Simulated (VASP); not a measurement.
# LiF (Griceite) (I4/mmm) in VASP: a series of runs, part 2 of 2

VASP 6.6.1.

## 4. Vibrations by perturbation theory, PBE (zone-centre modes at uniaxial strain +3.0 %)

INCAR reads:

```
SYSTEM = LiF
PREC = Accurate ; ENCUT = 520
EDIFF = 1E-8 ; ISMEAR = 0
SIGMA = 0.01 ; LREAL = .False.
LASPH = .True. ; NELM = 100
ALGO = Normal ; ISIF = 2
LWAVE = .False. ; LCHARG = .False.
GGA = PE ; NBANDS = 12
IBRION = 8 ; NSW = 1
LEPSILON = .True.
```

KPOINTS reads:

```
regular mesh
0
Gamma
  12 12 12
  0 0 0
```

POSCAR reads:

```
LiF
1.0
    0.0000000000      2.0167695552      2.0946170117
    2.0167695552      0.0000000000      2.0946170117
    2.0167695552      2.0167695552      0.0000000000
Li F
1 1
Direct
    0.0000000000      0.0000000000      0.0000000000
    0.5000000000      0.5000000000      0.5000000000
```

Potentials or basis: VASP PAW PBE potentials, release 64 (Li_sv, F).

The run is started by

```console
cat potpaw_PBE.64/Li_sv/POTCAR potpaw_PBE.64/F/POTCAR > POTCAR
mpirun -np 1 vasp_std > vasp.out
```

OUTCAR:

```text
SYSTEM = LiF
   PREC = Accurate
   ENCUT = 520
   EDIFF = 1E-8
   ISMEAR = 0
   LREAL = .False.
   LASPH = .True.
   NELM = 100
   ISIF = 2
   GGA = PE
   IBRION = 8
   NSW = 1
   LEPSILON = .True.

 ion  position               nearest neighbor table
   1  0.000  0.000  0.000-   2 2.02   2 2.02   2 2.02   2 2.02   2 2.09   2 2.09
   2  0.500  0.500  0.500-   1 2.02   1 2.02   1 2.02   1 2.02   1 2.09   1 2.09

  LATTYP: Found a body centered tetragonal cell.
 ALAT       =     2.8521428571
 C/A-ratio  =     1.4688023122

  Lattice vectors:

 A1 = (  -2.0167695552,   0.0000000000,   2.0946170117)
 A2 = (   2.0167695552,   0.0000000000,   2.0946170117)
 A3 = (   0.0000000000,   2.0167695552,  -2.0946170117)

Analysis of symmetry for initial positions (statically):
=====================================================================
 Subroutine PRICEL returns:
 Original cell was already a primitive cell.

 Routine SETGRP: Setting up the symmetry group for a
 body centered tetragonal supercell.

 Subroutine GETGRP returns: Found 16 space group operations
 (whereof 16 operations were pure point group operations)
 out of a pool of 16 trial point group operations.

The static configuration has the point symmetry D_4h.

Analysis of symmetry for dynamics (positions and initial velocities):
=====================================================================
 Subroutine PRICEL returns:
 Original cell was already a primitive cell.
[... 631 lines left out ...]
  z     0.00000     0.00000     0.00000     0.00000     0.00000     0.00000

 PIEZOELECTRIC TENSOR (including local field effects)  for field in x, y, z        (C/m^2)
          XX          YY          ZZ          XY          YZ          ZX
  --------------------------------------------------------------------------------
  x     0.00000     0.00000     0.00000     0.00000     0.00000     0.00000
  y     0.00000     0.00000     0.00000     0.00000     0.00000     0.00000
  z     0.00000     0.00000     0.00000     0.00000     0.00000     0.00000

 BORN EFFECTIVE CHARGES (including local field effects) (in |e|, cummulative output)
 ---------------------------------------------------------------------------------
 ion    1
    1     1.05564     0.00000     0.00000
    2     0.00000     1.05564     0.00000
    3     0.00000     0.00000     1.05202
 ion    2
    1    -1.05564     0.00000     0.00000
    2     0.00000    -1.05564     0.00000
    3     0.00000     0.00000    -1.05202

 INTERNAL STRAIN TENSOR FOR ION    2 for displacements in x,y,z  (eV/Angst):
          X           Y           Z          XY          YZ          ZX
  --------------------------------------------------------------------------------
  x     0.00000     0.00000     0.00000     0.00000     0.00000     0.00000
  y     0.00000     0.00000     0.00000     0.00000     0.00000     0.00000
  z     0.00000     0.00000     0.00000     0.00000     0.00000     0.00000

 SECOND DERIVATIVES (NOT SYMMETRIZED)
 ------------------------------------
               1X          1Y          1Z          2X          2Y          2Z
  1X    -1.681729    0.000000    0.000000    1.681729    0.000000    0.000000
  1Y     0.000000   -1.681729    0.000000    0.000000    1.681729    0.000000
  1Z     0.000000    0.000000   -0.663161    0.000000    0.000000    0.663161
  2X     1.687543    0.000000    0.000000   -1.687543    0.000000    0.000000
  2Y     0.000000    1.687543    0.000000    0.000000   -1.687543    0.000000
  2Z     0.000000    0.000000    0.643048    0.000000    0.000000   -0.643048

 Eigenvectors and eigenvalues of the dynamical matrix
 ----------------------------------------------------

   1 f  =    8.963376 THz    56.318550 2PiTHz  298.986027 cm-1    37.069526 meV
             X         Y         Z           dx          dy          dz
      0.000000  0.000000  0.000000     0.000000    0.854276    0.000000
      2.016770  2.016770  2.094617     0.000000   -0.519820    0.000000
[... 21 lines left out ...]
   6 f/i=    0.038010 THz     0.238825 2PiTHz    1.267882 cm-1     0.157197 meV
             X         Y         Z           dx          dy          dz
      0.000000  0.000000  0.000000     0.000000    0.000000   -0.513355
      2.016770  2.016770  2.094617     0.000000    0.000000   -0.858176

--------------------------------------------------------------------------------------------------------

 MACROSCOPIC STATIC DIELECTRIC TENSOR IONIC CONTRIBUTION
 ------------------------------------------------------
           7.024944    -0.000000     0.000000
          -0.000000     7.024944    -0.000000
           0.000000    -0.000000    17.994361
 ------------------------------------------------------

 ELASTIC MODULI CONTR FROM IONIC RELAXATION (kBar)
 Direction    XX          YY          ZZ          XY          YZ          ZX
 --------------------------------------------------------------------------------
 XX           0.0000      0.0000      0.0000      0.0000      0.0000      0.0000
 YY           0.0000      0.0000      0.0000      0.0000      0.0000      0.0000
 ZZ           0.0000      0.0000      0.0000      0.0000      0.0000      0.0000
 XY           0.0000      0.0000      0.0000      0.0000      0.0000      0.0000
 YZ           0.0000      0.0000      0.0000      0.0000      0.0000      0.0000
 ZX           0.0000      0.0000      0.0000      0.0000      0.0000      0.0000
 --------------------------------------------------------------------------------

 PIEZOELECTRIC TENSOR IONIC CONTR  for field in x, y, z        (C/m^2)
          XX          YY          ZZ          XY          YZ          ZX
  --------------------------------------------------------------------------------
  x     0.00000     0.00000     0.00000     0.00000     0.00000     0.00000
  y     0.00000     0.00000     0.00000     0.00000     0.00000     0.00000
  z     0.00000     0.00000     0.00000     0.00000     0.00000     0.00000
```

OSZICAR:

```text
N       E                     dE             d eps       ncg     rms          rms(c)
DAV:   1     0.319341139071E+02    0.31934E+02   -0.54162E+03  4048   0.837E+02
DAV:   2    -0.898246998288E+01   -0.40917E+02   -0.40079E+02  4708   0.187E+02
DAV:   3    -0.101385381868E+02   -0.11561E+01   -0.11529E+01  5152   0.274E+01
DAV:   4    -0.101522530126E+02   -0.13715E-01   -0.13714E-01  4468   0.313E+00
[... 264 lines left out ...]
RMM:   9    -0.523110478245E+00    0.11150E-05   -0.16582E-08  8438   0.765E-04    0.108E-05
RMM:  10    -0.523110070247E+00    0.40800E-06    0.32532E-08  8640   0.312E-04    0.364E-06
RMM:  11    -0.523110113691E+00   -0.43443E-07    0.55405E-08  8766   0.131E-04    0.127E-06
RMM:  12    -0.523110087282E+00    0.26408E-07    0.90186E-08  8795   0.574E-05    0.267E-07
RMM:  13    -0.523110084163E+00    0.31191E-08    0.39435E-08  8320   0.263E-05    0.174E-07
 Linear response finished
```

Run time: 5.9 min. Hardware: 1 thread of Intel Xeon Platinum 8488C (Sapphire Rapids), shared host; peak memory 0.31 GiB.

What came out:

```
Electronic dielectric tensor (diagonal)                 : 2.04, 2.04, 2.06
Born charges (mean of the diagonal)                     : Li +1.05; F -1.05 e
Highest phonon frequency at Γ, LO-TO splitting left out : 299 cm⁻¹
```

Phonon frequencies in cm⁻¹ (negative: imaginary):
```tsv
q point	frequencies
(0.000, 0.000, 0.000)	-1 0 0 187 299 299
```

Electronic dielectric tensor:
```
2.04 0.00 0.00
0.00 2.04 0.00
0.00 0.00 2.06
```

Born effective charge tensors (e):
atom 1, Li
```
1.06 0.00 0.00
0.00 1.06 0.00
0.00 0.00 1.05
```
atom 2, F
```
-1.06  0.00  0.00
 0.00 -1.06  0.00
 0.00  0.00 -1.05
```

Caveat: the cell differs from its parent crystal (zone-centre modes at uniaxial strain +3.0 %); the cell wasn't relaxed at this level first, which shifts response properties.
